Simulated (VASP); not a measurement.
# Dynamics of H3C2 at finite temperature, part 2 of 4

Wanted: temperature, pressure and structure of H3C2 along a short trajectory. The start is a cell from a database of measured crystal structures.

VASP 6.6.1; PBEsol; plane waves and PAW (C, H).

So far: Starting point; Relax the host.

## 2. Relax the host (continued)

Parts of OUTCAR (step 2):

```text
ion  position               nearest neighbor table
   1  0.727  0.727  0.719-   6 1.07   7 1.07   9 1.09   3 1.47
   2  0.273  0.273  0.281-   5 1.07   8 1.07  10 1.09   4 1.47
   3  0.921  0.921  0.916-   4 1.20   1 1.47
   4  0.079  0.079  0.084-   3 1.20   2 1.47
   5  0.485  0.217  0.228-   2 1.07
   6  0.783  0.515  0.772-   1 1.07
   7  0.515  0.783  0.772-   1 1.07
   8  0.217  0.485  0.228-   2 1.07
   9  0.730  0.730  0.453-   1 1.09
  10  0.270  0.270  0.547-   2 1.09

  LATTYP: Found a base centered monoclinic cell.
 ALAT       =     7.1588900000
 B/A-ratio  =     0.9017166069
 C/A-ratio  =     0.5696665265
 COS(beta)  =    -0.1917255076

 Subroutine GETGRP returns: Found  4 space group operations
 (whereof  4 operations were pure point group operations)

The static configuration has the point symmetry C_2h.

 Found     14 irreducible k-points:

   k-points           NKPTS =     14   k-points in BZ     NKDIM =     14   number of bands    NBANDS=     21

   dimension x,y,z NGX =    28 NGY =   28 NGZ =   24
   dimension x,y,z NGXF=    56 NGYF=   56 NGZF=   48

   ENCUT  =  520.0 eV  38.22 Ry    6.18 a.u.   8.96  8.96  7.58*2*pi/ulx,y,z

   NELECT =      22.0000    total number of electrons

 k-points in reciprocal lattice and weights: Automatic mesh
   0.00000000  0.00000000  0.00000000       0.028
   0.33333333  0.00000000  0.00000000       0.111
   0.33333333  0.33333333  0.00000000       0.056
  -0.33333333  0.33333333  0.00000000       0.056
   0.00000000  0.00000000  0.25000000       0.056
   0.33333333  0.00000000  0.25000000       0.111
  -0.33333333 -0.00000000  0.25000000       0.111
   0.33333333  0.33333333  0.25000000       0.056
  -0.33333333  0.33333333  0.25000000       0.111
[...]
0.33333333  0.33333333  0.50000000       0.056
  -0.33333333  0.33333333  0.50000000       0.056

 average (electrostatic) potential at core
       1 -54.8189       2 -54.8189       3 -54.6471       4 -54.6471       5 -37.2928
       6 -37.2928       7 -37.2928       8 -37.2928       9 -37.3082      10 -37.3082

 E-fermi :  -1.3067

 k-point     1 :       0.0000    0.0000    0.0000
  band No.  band energies     occupation
    ...
      7      -5.7639      2.00000
      8      -5.6949      2.00000
      9      -5.6869      2.00000
     10      -2.9005      2.00000
     11      -2.4824      2.00000
     12       3.0545      0.00000
     13       4.1129      0.00000
     14       5.0529      0.00000
     15       6.5432      0.00000
     16       7.5582      0.00000
    ...

 k-point     2 :       0.3333    0.0000    0.0000
  band No.  band energies     occupation
    ...
      7      -5.9938      2.00000
      8      -5.7911      2.00000
      9      -5.7057      2.00000
     10      -2.5103      2.00000
     11      -1.9929      2.00000
     12       3.5950      0.00000
     13       3.8198      0.00000
     14       4.6203      0.00000
     15       5.9538      0.00000
     16       7.2240      0.00000
    ...

 k-point     3 :       0.3333    0.3333    0.0000
  band No.  band energies     occupation
    ...
      7      -5.9886      2.00000
      8      -5.6098      2.00000
      9      -5.4255      2.00000
     10      -2.0957      2.00000
     11      -1.7481      2.00000
     12       3.3681      0.00000
     13       4.1992      0.00000
     14       4.2039      0.00000
     15       5.6999      0.00000
     16       7.1700      0.00000
    ...

  Total        0.1695172     -0.2150848      0.0281107      0.0000000      0.0000000      0.1532315
  in kB        2.9168490     -3.7009209      0.4836961      0.0000000      0.0000000      2.6366241
  external PRESSURE =      -0.1001253 kB  Pullay stress =       0.0000000 kB

  energy-cutoff  :      520.00
  volume of cell :       93.11
      direct lattice vectors                 reciprocal lattice vectors
     3.580694075 -3.241267603 -0.002429181     0.139656267 -0.154260635  0.027321457
     3.580694075  3.241267603 -0.002429181     0.139656267  0.154260635  0.027321457
    -0.784873064  0.000000000  4.011954511     0.000169120  0.000000000  0.249288155

 POSITION                                       TOTAL-FORCE (eV/Angst)
 -----------------------------------------------------------------------------------
      4.65182      0.00000      2.88575         0.002080     -0.000000     -0.008140
      1.72470      0.00000      1.12134        -0.002080     -0.000000      0.008140
      5.86822      0.00000      3.67300        -0.026568     -0.000000     -0.013408
      0.50829      0.00000      0.33410         0.026568     -0.000000      0.013408
      2.34070     -0.89396      0.90898         0.014580      0.002203      0.000591
      4.03581     -0.89396      3.09811        -0.014580      0.002203     -0.000591
      4.03581      0.89396      3.09811        -0.014580     -0.002203     -0.000591
      2.34070      0.89396      0.90898         0.014580     -0.002203      0.000591
      4.88084      0.00000      1.80496         0.014740     -0.000000      0.021421
      1.49567      0.00000      2.20213        -0.014740     -0.000000     -0.021421
 -----------------------------------------------------------------------------------
    total drift:                               -0.000000     -0.000000      0.000000

  FREE ENERGIE OF THE ION-ELECTRON SYSTEM (eV)
  ---------------------------------------------------
  free  energy   TOTEN  =       -57.5347634463 eV

  energy  without entropy=      -57.5347634463  energy(sigma->0) =      -57.53476345

 reached required accuracy - stopping structural energy minimisation

 total charge
# of ion       s       p       d       tot
------------------------------------------
    1        0.831   1.810   0.000   2.640
    2        0.831   1.810   0.000   2.640
    3        0.893   1.756   0.000   2.649
    4        0.893   1.756   0.000   2.649
    5        0.619   0.043   0.000   0.662
    6        0.619   0.043   0.000   0.662
    7        0.619   0.043   0.000   0.662
    8        0.619   0.043   0.000   0.662
    9        0.620   0.043   0.000   0.664
   10        0.620   0.043   0.000   0.664
--------------------------------------------------
tot          7.162   7.393   0.000  14.554

[... 3 further parts left out ...]
```

The gap is read on the k-mesh alone, so it is an upper bound where the band edges lie off the mesh. The PAW data sets were made with PBE, which is usual practice but a small mismatch for other functionals. The run keeps the 4 symmetry operations of its start, so it cannot find a distortion of lower symmetry.

The steps of the relaxation:

```csv
step,energy less that of the first step (eV),largest force (eV/Å),pressure (GPa),volume (Å³)
1,0.0000,2.0611,3.20,92.48
2,1.2130,13.3615,-3.75,94.48
3,-0.0581,1.2398,1.16,92.82
4,0.0210,2.3874,-0.62,93.97
5,-0.0860,0.2819,0.46,93.20
6,-0.0856,0.7702,0.10,93.41
7,-0.0879,0.2993,0.26,93.30
8,-0.0873,0.4952,-0.53,93.49
9,-0.0888,0.0856,-0.10,93.38
10,-0.0895,0.0421,-0.21,93.40
11,-0.0897,0.0551,-0.32,93.42
12,-0.0901,0.0684,-0.26,93.33
13,-0.0902,0.1569,-0.20,93.25
14,-0.0903,0.0792,-0.14,93.20
15,-0.0904,0.0311,-0.04,93.13
16,-0.0905,0.0298,-0.01,93.11
```

```csv
cell as run,before,after,change
a (Å),4.820,4.830,+0.2 %
b (Å),4.820,4.830,+0.2 %
c (Å),4.078,4.088,+0.2 %
α (°),98.19,98.21,+0.0 %
β (°),98.19,98.21,+0.0 %
γ (°),84.08,84.30,+0.3 %
volume (Å³/atom),9.25,9.31,+0.7 %
```

The atoms that moved most (Å, as changes of fractional coordinates times the final cell):

```csv
atom,dx,dy,dz,length
H8,0.005,0.024,-0.004,0.025
H5,0.005,-0.024,-0.004,0.025
H7,-0.005,0.024,0.004,0.025
H6,-0.005,-0.024,0.004,0.025
C1,0.011,0.000,0.005,0.012
C2,-0.011,0.000,-0.005,0.012
C4,0.011,0.000,-0.002,0.011
C3,-0.011,0.000,0.002,0.011
```

The relaxed structure:

```xyz
10
Lattice="3.5807 -3.2413 -0.0024 3.5807 3.2413 -0.0024 -0.7849 0.0000 4.0120" Properties=species:S:1:pos:R:3 pbc="T T T"
C     4.6518    0.0000    2.8858
C     1.7247    0.0000    1.1213
C     5.8682    0.0000    3.6730
C     0.5083    0.0000    0.3341
H     2.3407   -0.8940    0.9090
H     4.0358   -0.8940    3.0981
H     4.0358    0.8940    3.0981
H     2.3407    0.8940    0.9090
H     4.8808    0.0000    1.8050
H     1.4957    0.0000    2.2021
```

A gap read on the k-mesh alone can miss the band edges.

Numbers from this step:

```
electronic cycles              : 79
electrons                      : 22
free energy (TOTEN)            : -57.5348 eV
Fermi energy                   : -1.307 eV
metallic                       : no
gap on the k-mesh              : 4.803 eV
least direct gap on the k-mesh : 5.116 eV
```

The run ended after 16 ionic steps, 0.090 eV below its first step, once forces and stress met EDIFFG = -0.03.

Run times and hardware (VASP, PBEsol, H3C2), all on 4 MPI ranks of AMD EPYC 7R43 (Zen 3), shared host:

| run | atoms | k-mesh | cutoff | wall time |
| --- | --- | --- | --- | --- |
| cell relaxation | 10 | 3×3×4 | 520 eV | 93 s |
| dynamics of 250 steps | 40 | 1×1×1 | 340 eV | 24 min |

[end of part 2 of 4]

[Lines on the potential files, build, host, timing and source positions are cut from VASP's logs without a mark.]

[Logs are printed without paths, hosts, clocks, repeated set-up lines and the standing remarks that a program may print on its own settings, such as how far it seeks lower states.]

[Hosts, paths, dates, database ids (printed as entryN), source tags and the programs' standing remarks are cut or masked in the printed files.]

[Runs that stopped without an error message from VASP are left out.]
